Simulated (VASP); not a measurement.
# ZrHg3 (P1) in VASP: single point with PBEsol

Aim: the single point of ZrHg3 with PBEsol.

Everything below comes from runs of VASP 6.6.1. Logs are shortened: lines on timing, memory, paths and dates and some standing lists are left out, and cuts for length are marked.

## 1. The cell of the first run

The typed cell holds 4 atoms: a = 4.365 Å, b = 4.365 Å, c = 4.365 Å, α = 90.00°, β = 90.00°, γ = 90.00°.

## 2. Single point, PBEsol

Input file INCAR:

```
PREC = Accurate
ENCUT = 520
EDIFF = 1E-6
ISMEAR = -1
SIGMA = 0.05
LREAL = F
LASPH = T
NELM = 80
ALGO = Normal
ISIF = 2
LWAVE = F
LCHARG = T
GGA = PS
LELF = T
LVHAR = T
NBANDS = 32
```

Input file KPOINTS:

```
regular mesh
0
Gamma
  4 4 4
```

Input file POSCAR:

```
ZrHg3
1.0
    4.3652000000      0.0000000000      0.0000000000
    0.0000000000      4.3652000000      0.0000000000
    0.0000000000      0.0000000000      4.3652000000
Zr Hg
1 3
Direct
    0.0036700000      0.9999700000      0.0097400000
    0.0137300000      0.5129200000      0.5108200000
    0.5028600000      0.0082500000      0.4934100000
    0.5020200000      0.5090300000      0.9970800000
```

Potentials or basis: VASP PAW PBE potentials, release 64 (Zr_sv, Hg).

On the command line:

```sh
> cat potpaw_PBE.64/Zr_sv/POTCAR potpaw_PBE.64/Hg/POTCAR > POTCAR
> mpirun -np 1 vasp_std > vasp.out
```

OUTCAR:

```text
PREC = Accurate
   ENCUT = 520
   EDIFF = 1E-6
   ISMEAR = -1
   LREAL = F
   LASPH = T
   NELM = 80
   ISIF = 2
   GGA = PS

 ion  position               nearest neighbor table
   1  0.004  1.000  0.010-   3 3.03   3 3.04   2 3.04   2 3.05   4 3.05   4 3.06   4 3.11   4 3.12
                             2 3.12   2 3.13   3 3.14   3 3.14
   2  0.014  0.513  0.511-   4 3.01   3 3.04   1 3.04   1 3.05   3 3.07   4 3.08   4 3.09   3 3.11
                             1 3.12   1 3.13   3 3.14   4 3.17
   3  0.503  0.008  0.493-   1 3.03   1 3.04   2 3.04   2 3.07   4 3.07   4 3.08   4 3.10   4 3.10
                             2 3.11   1 3.14   2 3.14   1 3.14
   4  0.502  0.509  0.997-   2 3.01   1 3.05   1 3.06   3 3.07   3 3.08   2 3.08   2 3.09   3 3.10
                             3 3.10   1 3.11   1 3.12   2 3.17

  LATTYP: Found a simple cubic cell.
 ALAT       =     4.3652000000

  Lattice vectors:

 A1 = (   4.3652000000,   0.0000000000,   0.0000000000)
 A2 = (   0.0000000000,   4.3652000000,   0.0000000000)
 A3 = (   0.0000000000,   0.0000000000,   4.3652000000)

Analysis of symmetry for initial positions (statically):
=====================================================================
 Subroutine PRICEL returns:
 Original cell was already a primitive cell.

 Routine SETGRP: Setting up the symmetry group for a
 simple cubic supercell.

 Subroutine GETGRP returns: Found  1 space group operations
 (whereof  1 operations were pure point group operations)
 out of a pool of 48 trial point group operations.

The static configuration has the point symmetry C_1 .

Analysis of symmetry for dynamics (positions and initial velocities):
=====================================================================
 Subroutine PRICEL returns:
 Original cell was already a primitive cell.

 Routine SETGRP: Setting up the symmetry group for a
 simple cubic supercell.

 Subroutine GETGRP returns: Found  1 space group operations
 (whereof  1 operations were pure point group operations)
 out of a pool of 48 trial point group operations.

The dynamic configuration has the point symmetry C_1 .

 Subroutine INISYM returns: Found  1 space group operations
 (whereof  1 operations are pure point group operations),
 and found     1 'primitive' translations

----------------------------------------------------------------------------------------

                                     Primitive cell

  volume of cell :      83.1788

  direct lattice vectors                    reciprocal lattice vectors
     4.365200000  0.000000000  0.000000000     0.229084578  0.000000000  0.000000000
     0.000000000  4.365200000  0.000000000     0.000000000  0.229084578  0.000000000
     0.000000000  0.000000000  4.365200000     0.000000000  0.000000000  0.229084578

  length of vectors
     4.365200000  4.365200000  4.365200000     0.229084578  0.229084578  0.229084578

  position of ions in fractional coordinates (direct lattice)
     0.003670000  0.999970000  0.009740000
     0.013730000  0.512920000  0.510820000
     0.502860000  0.008250000  0.493410000
     0.502020000  0.509030000  0.997080000

  ion indices of the primitive-cell ions
   primitive index   ion index
                 1           1
                 2           2
                 3           3
                 4           4

----------------------------------------------------------------------------------------

 KPOINTS: regular mesh

Automatic generation of k-mesh.
 Grid dimensions read from file:
 generate k-points for:    4    4    4

 Generating k-lattice:

  Cartesian coordinates                     Fractional coordinates (reciprocal lattice)
     0.057271145  0.000000000  0.000000000     0.250000000  0.000000000  0.000000000
     0.000000000  0.057271145  0.000000000     0.000000000  0.250000000  0.000000000
     0.000000000  0.000000000  0.057271145     0.000000000  0.000000000  0.250000000

  Length of vectors
     0.057271145  0.057271145  0.057271145

  Shift w.r.t. Gamma in fractional coordinates (k-lattice)
     0.000000000  0.000000000  0.000000000

 Subroutine IBZKPT returns following result:
 ===========================================

 Found     36 irreducible k-points:

 Following reciprocal coordinates:
            Coordinates               Weight
  0.000000  0.000000  0.000000      1.000000
  0.250000  0.000000  0.000000      2.000000
  0.000000  0.250000  0.000000      2.000000
  0.000000  0.000000  0.250000      2.000000
  0.500000  0.000000  0.000000      1.000000
  0.000000  0.500000  0.000000      1.000000
[... 16 lines left out ...]
  0.250000  0.250000  0.250000      2.000000
 -0.250000  0.250000  0.250000      2.000000
 [... further k-points ...]
   k-points           NKPTS =     36   k-points in BZ     NKDIM =     36   number of bands    NBANDS=     32
   number of dos      NEDOS =    301   number of ions     NIONS =      4
   total plane-waves  NPLWV =  32768
   dimension x,y,z NGX =    32 NGY =   32 NGZ =   32
   dimension x,y,z NGXF=    64 NGYF=   64 NGZF=   64
   ions per type =               1   3
   NGX,Y,Z   is equivalent  to a cutoff of  12.19, 12.19, 12.19 a.u.
   NGXF,Y,Z  is equivalent  to a cutoff of  24.37, 24.37, 24.37 a.u.
 SYSTEM =  unknown system
   PREC   = accura    normal or accurate (medium, high low for compatibility)
   ISTART =      0    job   : 0-new  1-cont  2-samecut
   ICHARG =      2    charge: 1-file 2-atom 10-const
   ISPIN  =      1    spin polarized calculation?
   LNONCOLLINEAR =      F non collinear calculations
   LSORBIT =      F    spin-orbit coupling
   LASPH  =      T    aspherical Exc in radial PAW
   ENCUT  =  520.0 eV  38.22 Ry    6.18 a.u.   8.12  8.12  8.12*2*pi/ulx,y,z
   NELM   =     80;   NELMIN=  2; NELMDL= -5     # of ELM steps
   EDIFF  = 0.1E-05   stopping-criterion for ELM
   LREAL  =      F    real-space projection
   EDIFFG = 0.1E-04   stopping-criterion for IOM
   NSW    =      0    number of steps for IOM
   IBRION =     -1    ionic relax: 0-MD 1-quasi-New 2-CG
   NFREE  =      0    steps in history (QN), initial steepest desc. (CG)
   ISIF   =      2    stress and relaxation
   ISYM   =      2    0-nonsym 1-usesym 2-fastsym
   POTIM  = 0.5000    time-step for ionic-motion
   TEBEG  =    0.0;   TEEND  =   0.0 temperature during run
   PSTRESS=    0.0 pullay stress
   NELECT =      48.0000    total number of electrons
   NUPDOWN=      -1.0000    fix difference up-down
   EMIN   =  10.00;   EMAX   =-10.00  energy-range for DOS
   EFERMI =   0.00;   METHOD = LEGACY
   ISMEAR =    -1;   SIGMA  =   0.05  broadening in eV -4-tet -1-fermi 0-gaus
   EFERMI_NEDOS =   21; number of points for ismear=-14 and -15
   IALGO  =     38    algorithm
   IMIX   =      4    mixing-type and parameters
     AMIX     =   0.40;   BMIX     =  1.00
     AMIX_MAG =   1.60;   BMIX_MAG =  1.00
  volume/ion in A,a.u.               =      20.79       140.33
  Fermi-wavevector in a.u.,A,eV,Ry     =   1.362964  2.575629 25.275152  1.857671
  Thomas-Fermi vector in A             =   2.489408
   LORBIT       =      0    0 simple, 1 ext, 2 COOP (PROOUT), +10 PAW based schemes
   GGA     = PS    functional components
   LHFCALC =     F    Hartree Fock is set to
   AEXX    =    0.0000 exact exchange contribution
   IVDW    =     0    specifies the selected vdW correction
   LEPSILON=     F    determine dielectric tensor
   LRPA    =     F    only Hartree local field effects (RPA)
 non-spin polarized calculation
  energy-cutoff  :      520.00
  volume of cell :       83.18
 maximum number of plane-waves:      2272
   NGX = 17   NGY = 17   NGZ = 17

 number of electron      48.0000001 magnetization

 Free energy of the ion-electron system (eV)
  ---------------------------------------------------
  ext. energy  EPLUGINS =         0.00000000
  ---------------------------------------------------
  free energy    TOTEN  =       -11.38634757 eV

  energy without entropy =      -11.33808489  energy(sigma->0) =      -11.36221623

 E-fermi :   5.3104     XC(G=0): -11.7777

 val. band max:        5.3045355983   @ k =  -0.2500  -0.2500   0.2500
 cond. band min:       5.3194377349   @ k =   0.2500   0.2500   0.2500
 fundamental gap:      0.0149021366
 Fermi energy:         5.3104026275

 k-point     1 :       0.0000    0.0000    0.0000
  band No.  band energies     occupation
      1     -43.7923      2.00000
      2     -21.8413      2.00000
      3     -21.8410      2.00000
      4     -21.8399      2.00000
      5      -4.2712      2.00000
      6      -3.1092      2.00000
[... 24 lines left out ...]
     31      11.5635      0.00000
     32      12.1401      0.00000

 k-point     2 :       0.2500    0.0000    0.0000
  band No.  band energies     occupation
      1     -43.7918      2.00000
      2     -21.8574      2.00000
      3     -21.8422      2.00000
      4     -21.8415      2.00000
      5      -3.7122      2.00000
      6      -2.8911      2.00000
[... 24 lines left out ...]
     31      12.2950      0.00000
     32      12.3092      0.00000

 k-point     3 :       0.0000    0.2500    0.0000
  band No.  band energies     occupation
      1     -43.7918      2.00000
      2     -21.8572      2.00000
      3     -21.8424      2.00000
      4     -21.8414      2.00000
      5      -3.7122      2.00000
      6      -2.8936      2.00000
[... 24 lines left out ...]
     31      12.3119      0.00000
     32      12.3153      0.00000

 k-point     4 :       0.0000    0.0000    0.2500
  band No.  band energies     occupation
      1     -43.7918      2.00000
      2     -21.8574      2.00000
      3     -21.8423      2.00000
      4     -21.8414      2.00000
      5      -3.7110      2.00000
      6      -2.8866      2.00000
[... 654 lines left out ...]
     31      10.8320      0.00000
     32      11.3384      0.00000

 k-point    23 :       0.2500    0.2500    0.2500
  band No.  band energies     occupation
      1     -43.7911      2.00000
      2     -21.8595      2.00000
      3     -21.8531      2.00000
      4     -21.8519      2.00000
      5      -3.1919      2.00000
      6      -2.6547      2.00000
[... 24 lines left out ...]
     31      10.1691      0.00000
     32      13.7936      0.00000

 k-point    24 :      -0.2500    0.2500    0.2500
  band No.  band energies     occupation
      1     -43.7911      2.00000
      2     -21.8594      2.00000
      3     -21.8532      2.00000
      4     -21.8519      2.00000
      5      -3.2010      2.00000
      6      -2.6565      2.00000
[... 24 lines left out ...]
     31      10.1659      0.00000
     32      13.7981      0.00000

 [... further k-points ...]

------------------------ aborting loop because EDIFF is reached ----------------------------------------

  FORCE on cell =-STRESS in cart. coord.  units (eV):
  Direction    XX          YY          ZZ          XY          YZ          ZX
  --------------------------------------------------------------------------------------
  -------------------------------------------------------------------------------------
  Total        0.4261416      0.3515058      0.3707735      0.0037431     -0.0003055      0.0398026
  in kB        8.2082781      6.7706551      7.1417866      0.0720990     -0.0058839      0.7666718
  external PRESSURE =       7.3735732 kB  Pullay stress =       0.0000000 kB

 VOLUME and BASIS-vectors are now :
 -----------------------------------------------------------------------------
  energy-cutoff  :      520.00
  volume of cell :       83.18
      direct lattice vectors                 reciprocal lattice vectors
     4.365200000  0.000000000  0.000000000     0.229084578  0.000000000  0.000000000
     0.000000000  4.365200000  0.000000000     0.000000000  0.229084578  0.000000000
     0.000000000  0.000000000  4.365200000     0.000000000  0.000000000  0.229084578

 POSITION                                       TOTAL-FORCE (eV/Angst)
 -----------------------------------------------------------------------------------
      0.01602      4.36507      0.04252        -0.020640      0.133268     -0.085808
      0.05993      2.23900      2.22983        -0.205881     -0.110775     -0.067597
      2.19508      0.03601      2.15383         0.108948      0.057203      0.065518
      2.19142      2.22202      4.35245         0.117574     -0.079696      0.087887
 -----------------------------------------------------------------------------------
    total drift:                                0.000309     -0.000204     -0.000260

  FREE ENERGIE OF THE ION-ELECTRON SYSTEM (eV)
  ---------------------------------------------------
  free  energy   TOTEN  =       -11.3863475671 eV

  energy  without entropy=      -11.3380848869  energy(sigma->0) =      -11.36221623
```

Wall time 86 s (1 thread of Intel Xeon 8259CL, shared host); peak memory 0.23 GiB.

Results:

- Free energy: -11.3863 eV
- Pressure: 0.7 GPa
- Largest force: 0.243 eV/Å
- Band gap on the k mesh: zero (bands 24 and 25 overlap by 1.48 eV)

Forces on the atoms (eV/Å):
```
Zr  -0.021  0.133 -0.086
Hg  -0.206 -0.111 -0.068
Hg   0.109  0.057  0.066
Hg   0.118 -0.080  0.088
```

Caveat: the PAW data sets were made with another functional, which shifts forces and pressure a little; spin-orbit coupling is left out, which moves the levels of the heavy elements.
